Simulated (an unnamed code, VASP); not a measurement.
# YSi2Ir2: VASP beside the unnamed code, part 2 of 2

Wanted: the spread between two codes on one cell, functional and k mesh.  The cell comes out of the VASP series on this material, whose earlier steps may have relaxed, scaled or displaced it; both programs get it as it stands.

VASP 6.6.1 and the unnamed code.

So far: Set-up; the unnamed code: relaxation of cell and atoms, PBEsol, spin-orbit coupling.

### 3. VASP: relaxation of cell and atoms, PBEsol, spin-orbit coupling

Level of this step: PBEsol, spin-orbit coupling; plane waves and PAW (Ir, Y_sv, Si) (VASP).

The same cell, functional, mesh and smearing now go to VASP, with its own data sets and cutoff.

Lines of VASP's logs that name or quote its potential files are left out.

Contents of INCAR:

```
SYSTEM = YSi2Ir2
PREC = Accurate
ENCUT = 450
EDIFF = 1E-06
NELM = 100
ISMEAR = 1
SIGMA = 0.15
LREAL = .FALSE.
ALGO = Normal
GGA = PS
LNONCOLLINEAR = .TRUE.
MAGMOM = 0 0 0 0 0 0 0 0 0 0 0 0 0 0 0
NBANDS = 48
GGA_COMPAT = .FALSE.
LASPH = .TRUE.
LSORBIT = .TRUE.
LMAXMIX = 4
LORBIT = 11
LWAVE = .FALSE.
LCHARG = .FALSE.
KPAR = 8
IBRION = 2
NSW = 50
ISIF = 3
EDIFFG = -0.006
```

Contents of POSCAR:

```
YSi2Ir2
1.0
   -2.0196891989      2.0196891989      4.9570074203
    2.0196891989     -2.0196891989      4.9570074203
    2.0196891989      2.0196891989     -4.9570074203
Ir Y Si
2 1 2
Direct
    0.2500000000      0.7500000000      0.5000000000
    0.7500000000      0.2500000000      0.5000000000
    0.0000000000      0.0000000000      0.0000000000
    0.3791742794      0.3791742794      0.0000000000
    0.6208257206      0.6208257206      0.0000000000
```

Contents of KPOINTS:

```
Automatic mesh
0
Gamma
8 8 8
0 0 0
```

PAW data sets: Ir, Y_sv and Si (PBE family, release 64).

The run is started by

```sh
mpirun -np 8 vasp_ncl
```

Numbers of over 12 decimals in the logs are rounded to 6 here.

The log of the run:

```text
[banner, memory and clock lines left out]
running    8 mpi-ranks, on    1 nodes
 distrk:  each k-point on    1 cores,    8 groups
 distr:  one band on    1 cores,    1 groups

 POSCAR found type information on POSCAR IrY Si
 POSCAR found :  3 types and       5 ions
|                                                                             |
|           W    W    AA    RRRRR   N    N  II  N    N   GGGG   !!!           |
|           W    W   A  A   R    R  NN   N  II  NN   N  G    G  !!!           |
|           W    W  A    A  R    R  N N  N  II  N N  N  G       !!!           |
|           W WW W  AAAAAA  RRRRR   N  N N  II  N  N N  G  GGG   !            |
|           WW  WW  A    A  R   R   N   NN  II  N   NN  G    G                |
|           W    W  A    A  R    R  N    N  II  N    N   GGGG   !!!           |
|                                                                             |
|     For optimal performance we recommend to set                             |
|       NCORE = 2 up to number-of-cores-per-socket                            |
|     NCORE specifies how many cores store one orbital (NPAR=cpu/NCORE).      |
|     This setting can greatly improve the performance of VASP for DFT.       |
|     The default, NCORE=1 might be grossly inefficient on modern             |
|     multi-core architectures or massively parallel machines. Do your        |
|     Unfortunately you need to use the default for GW and RPA                |
|     calculations (for HF NCORE is supported but not extensively tested      |
|     yet).                                                                   |
|                                                                             |

|                                                                             |
|               ----> ADVICE to this user running VASP <----                  |
|                                                                             |
|     You enforced a specific xc type in the INCAR file but a different       |
|     [... a line on the potential file left out ...]
|     I HOPE YOU KNOW WHAT YOU ARE DOING!                                     |
|                                                                             |

 LDA part: xc-table for (Slater+PW92), standard interpolation
 POSCAR, INCAR and KPOINTS ok, starting setup
 FFT: planning ... GRIDC
 FFT: planning ... GRID_SOFT
 FFT: planning ... GRID
 WAVECAR not read
 entering main loop
       N       E                     dE             d eps       ncg     rms          rms(c)
DAV:   1     0.265459963359E+03    0.26546E+03   -0.15130E+04  5664   0.133E+03
DAV:   2    -0.215461571245E+02   -0.28701E+03   -0.27239E+03  5664   0.395E+02
DAV:   3    -0.452602753648E+02   -0.23714E+02   -0.22690E+02  8336   0.963E+01
DAV:   4    -0.467028767226E+02   -0.14426E+01   -0.14346E+01  8968   0.222E+01
DAV:   5    -0.467414868527E+02   -0.38610E-01   -0.38570E-01  8552   0.305E+00    0.403E+01
DAV:   6    -0.447555774078E+02    0.19859E+01   -0.81355E+00  8520   0.245E+01    0.208E+01
DAV:   7    -0.444275162231E+02    0.32806E+00   -0.18701E+00  8720   0.103E+01    0.146E+01
DAV:   8    -0.443640688762E+02    0.63447E-01   -0.39931E-01  8712   0.448E+00    0.590E+00
DAV:   9    -0.443507798042E+02    0.13289E-01   -0.11359E-01  8600   0.283E+00    0.131E+00
DAV:  10    -0.443441211156E+02    0.66587E-02   -0.44174E-02  8416   0.176E+00    0.411E-01
DAV:  11    -0.443440344977E+02    0.86618E-04   -0.17050E-03  7528   0.258E-01    0.144E-01
DAV:  12    -0.443440317094E+02    0.27882E-05   -0.17841E-04  7640   0.809E-02    0.960E-02
DAV:  13    -0.443440331466E+02   -0.14372E-05   -0.12697E-05  8408   0.248E-02    0.205E-02
DAV:  14    -0.443440327830E+02    0.36366E-06   -0.57526E-06  7272   0.117E-02
   1 F= -.44344033E+02 E0= -.44342634E+02  d E =-.443440E+02  mag=    -0.0000     0.0000     0.0000
 curvature:   0.00 expect dE= 0.000E+00 dE for cont linesearch  0.000E+00
 trial: gam= 0.00000 g(F)=  0.127E-06 g(S)=  0.730E-05 ort = 0.000E+00 (trialstep = 0.100E+01)
 search vector abs. value=  0.743E-05
 reached required accuracy - stopping structural energy minimisation
```

From OUTCAR (step 3):

```text
ion  position               nearest neighbor table
   1  0.250  0.750  0.500-   4 2.39   5 2.39   4 2.39   5 2.39   2 2.86   2 2.86   2 2.86   2 2.86
                             3 3.20   3 3.20   3 3.20   3 3.20
   2  0.750  0.250  0.500-   4 2.39   5 2.39   4 2.39   5 2.39   1 2.86   1 2.86   1 2.86   1 2.86
                             3 3.20   3 3.20   3 3.20   3 3.20
   3  0.000  0.000  0.000-   5 3.10   5 3.10   5 3.10   4 3.10   5 3.10   4 3.10   4 3.10   4 3.10
                             1 3.20   2 3.20   2 3.20   1 3.20   2 3.20   1 3.20   1 3.20   2 3.20
   4  0.379  0.379  0.000-   1 2.39   2 2.39   1 2.39   2 2.39   5 2.40   3 3.10   3 3.10   3 3.10
                             3 3.10
   5  0.621  0.621  0.000-   1 2.39   2 2.39   1 2.39   2 2.39   4 2.40   3 3.10   3 3.10   3 3.10
                             3 3.10

  LATTYP: Found a body centered tetragonal cell.
 ALAT       =     4.0393783978
 C/A-ratio  =     2.4543416992

 Subroutine GETGRP returns: Found 16 space group operations
 (whereof 16 operations were pure point group operations)

The static configuration has the point symmetry D_4h.

 Found     59 irreducible k-points:

   k-points           NKPTS =     59   k-points in BZ     NKDIM =     59   number of bands    NBANDS=     48

   dimension x,y,z NGX =    40 NGY =   40 NGZ =   40
   dimension x,y,z NGXF=    80 NGYF=   80 NGZF=   80

   ENCUT  =  450.0 eV  33.07 Ry    5.75 a.u.   9.90  9.90  9.90*2*pi/ulx,y,z

   NELECT =      37.0000    total number of electrons

 k-points in reciprocal lattice and weights: Automatic mesh
   0.00000000  0.00000000  0.00000000       0.002
   0.12500000  0.00000000  0.00000000       0.016
   0.25000000  0.00000000  0.00000000       0.016
   0.37500000  0.00000000 -0.00000000       0.016
   0.50000000  0.00000000  0.00000000       0.008
   0.12500000  0.12500000  0.00000000       0.016
   0.25000000  0.12500000 -0.00000000       0.031
   0.37500000  0.12500000 -0.00000000       0.031
   0.50000000  0.12500000 -0.00000000       0.031
[...]
-0.37500000 -0.37500000  0.37500000       0.004
   0.50000000  0.50000000  0.50000000       0.002

 average (electrostatic) potential at core
       1 -50.0463       2 -50.0463       3 -31.8796       4 -80.8059       5 -80.8059

 E-fermi :   8.3787

 k-point     1 :       0.0000    0.0000    0.0000
  band No.  band energies     occupation
    ...
     34       7.4164      1.00000
     35       7.5460      1.00000
     36       7.5460      1.00000
     37       7.7411      1.00000
     38       7.7411      1.00000
     39       9.0650     -0.00000
     40       9.0650     -0.00000
     41      10.6247     -0.00000
     42      10.6247     -0.00000
     43      10.7570     -0.00000
    ...

 k-point     2 :       0.1250    0.0000    0.0000
  band No.  band energies     occupation
    ...
     34       7.1801      1.00000
     35       7.3934      1.00000
     36       7.3934      1.00000
     37       7.7795      1.00000
     38       7.7795      1.00000
     39       9.1998     -0.00000
     40       9.1998     -0.00000
     41       9.8671     -0.00000
     42       9.8671     -0.00000
     43      10.4423     -0.00000
    ...

 k-point     3 :       0.2500    0.0000    0.0000
  band No.  band energies     occupation
    ...
     34       6.6439      1.00000
     35       7.1370      1.00000
     36       7.1370      1.00000
     37       8.0952      1.01120
     38       8.0952      1.01120
     39       8.8763     -0.00001
     40       8.8763     -0.00001
     41       9.9868     -0.00000
     42       9.9868     -0.00000
     43      10.4712     -0.00000
    ...

  Total       -0.0191160     -0.0191160     -0.0050903      0.0000000      0.0000000      0.0000000
  in kB       -0.3786682     -0.3786682     -0.1008333      0.0000000      0.0000000      0.0000000
  external PRESSURE =      -0.2860565 kB  Pullay stress =       0.0000000 kB

  energy-cutoff  :      450.00
  volume of cell :       80.88
      direct lattice vectors                 reciprocal lattice vectors
    -2.019689199  2.019689199  4.957007420     0.000000000  0.247562843  0.100867309
     2.019689199 -2.019689199  4.957007420     0.247562843  0.000000000  0.100867309
     2.019689199  2.019689199 -4.957007420     0.247562843  0.247562843  0.000000000

 POSITION                                       TOTAL-FORCE (eV/Angst)
 -----------------------------------------------------------------------------------
      2.01969      0.00000      2.47850         0.000000      0.000000      0.000000
      0.00000      2.01969      2.47850         0.000000      0.000000      0.000000
      0.00000      0.00000      0.00000         0.000000      0.000000      0.000000
      0.00000      0.00000      3.75914        -0.000000     -0.000000     -0.001147
      0.00000      0.00000      6.15488        -0.000000     -0.000000      0.001147
 -----------------------------------------------------------------------------------
    total drift:                                0.000000     -0.000000     -0.000000

  FREE ENERGIE OF THE ION-ELECTRON SYSTEM (eV)
  ---------------------------------------------------
  free  energy   TOTEN  =       -44.3440327830 eV

  energy  without entropy=      -44.3398372631  energy(sigma->0) =      -44.34263428

 reached required accuracy - stopping structural energy minimisation

 Spin-Orbit-Coupling matrix elements
 Ion:    1  E_soc:     -0.6765834
 Ion:    2  E_soc:     -0.6765834
 Ion:    3  E_soc:     -0.1014929
 Ion:    4  E_soc:     -0.0010639
 Ion:    5  E_soc:     -0.0010639

 total charge
# of ion       s       p       d       f       tot
--------------------------------------------------
    1        0.673   0.751   7.205   0.000   8.629
    2        0.673   0.751   7.205   0.000   8.629
    3        2.170   6.378   1.018   0.049   9.613
    4        0.732   0.933   0.000   0.000   1.665
    5        0.732   0.933   0.000   0.000   1.665
--------------------------------------------------
tot          4.979   9.747  15.427   0.049  30.201

 magnetization (x)
# of ion       s       p       d       f       tot
--------------------------------------------------
    1        0.000   0.000   0.000   0.000   0.000
    2        0.000   0.000   0.000   0.000   0.000
    3        0.000   0.000   0.000   0.000   0.000
    4       -0.000  -0.000   0.000   0.000  -0.000
    5       -0.000  -0.000   0.000   0.000  -0.000
--------------------------------------------------
tot          0.000  -0.000   0.000   0.000   0.000

 magnetization (y)
# of ion       s       p       d       f       tot
--------------------------------------------------
    1       -0.000   0.000  -0.000   0.000  -0.000
    2       -0.000   0.000  -0.000   0.000  -0.000
    3        0.000   0.000   0.000   0.000   0.000
    4        0.000   0.000   0.000   0.000   0.000
    5        0.000   0.000   0.000   0.000   0.000
--------------------------------------------------
tot         -0.000   0.000  -0.000   0.000  -0.000

 magnetization (z)
# of ion       s       p       d       f       tot
--------------------------------------------------
    1        0.000   0.000   0.000   0.000   0.000
    2        0.000   0.000   0.000   0.000   0.000
    3        0.000   0.000  -0.000   0.000  -0.000
    4        0.000   0.000   0.000   0.000   0.000
    5        0.000   0.000   0.000   0.000   0.000
--------------------------------------------------
tot          0.000   0.000  -0.000   0.000  -0.000

[... 3 further parts left out ...]
```

CONTCAR:

```
YSi2Ir2
   1.00000000000000
    -2.0196891989000001    2.0196891989000001    4.9570074203000001
     2.0196891989000001   -2.0196891989000001    4.9570074203000001
     2.0196891989000001    2.0196891989000001   -4.9570074203000001
  Ir              Y               Si
     2     1     2
Direct
     0.2500000000000000    0.7500000000000000    0.5000000000000000
     0.7500000000000000    0.2500000000000000    0.5000000000000000
     0.0000000000000000    0.0000000000000000    0.0000000000000000
     0.3791742793999973    0.3791742793999973    0.0000000000000000
     0.6208257206000027    0.6208257206000027    0.0000000000000000
```

The run keeps the 16 symmetry operations of its start, so it cannot find a distortion of lower symmetry.

### 4. Side by side

Known differences besides the PAW data sets themselves: spin-orbit coupling enters by fully relativistic files in the unnamed code and inside the spheres in VASP; both relaxations stop at a tolerance, which leaves soft axes loose, and VASP keeps its plane-wave basis; the data sets hold 53 valence electrons in the unnamed code (fully relativistic PAW (standard-fr) files) and 37 in VASP; the cutoff is 420 eV in the unnamed code and 450 eV in VASP; the unnamed code makes its cores anew for this functional, VASP keeps those of its PBE data sets; the unnamed code adds a Pulay correction to the stress that steers its cell, VASP none. Total energies have different zeros and are not compared.

Compared:

```tsv
quantity	unnamed code	VASP	difference
volume (Å³)	80.69	80.88	-0.24 %
edge a after relaxation, in the typed setting (Å)	5.719	5.721	-0.03 %
```

The walks stopped with 0.01 GPa left in the unnamed code and -0.03 GPa in VASP; each walk ends within a tolerance, so the volume difference is uncertain by about these residues over the bulk modulus, most in soft cells.

### 5. What came out

- difference in volume (relaxation of cell and atoms, PBEsol, spin-orbit coupling): -0.24 %

**Reading.** The difference in volume is -0.24 % (relaxation of cell and atoms, PBEsol, spin-orbit coupling), within the 1.2 % picked in this series as the mark of a large difference, as far as the stopping tolerances let one tell. How closely two codes agree says nothing of how well the functional describes the real material.

[Lines on the potential files, build, host, timing and source positions are cut from VASP's logs without a mark.]

[Logs are printed without paths, hosts, clocks, repeated set-up lines and the standing remarks that a program may print on its own settings, such as how far it seeks lower states.]

[Hosts, paths, dates, database ids (printed as entryN), source tags and the programs' standing remarks are cut or masked in the printed files.]
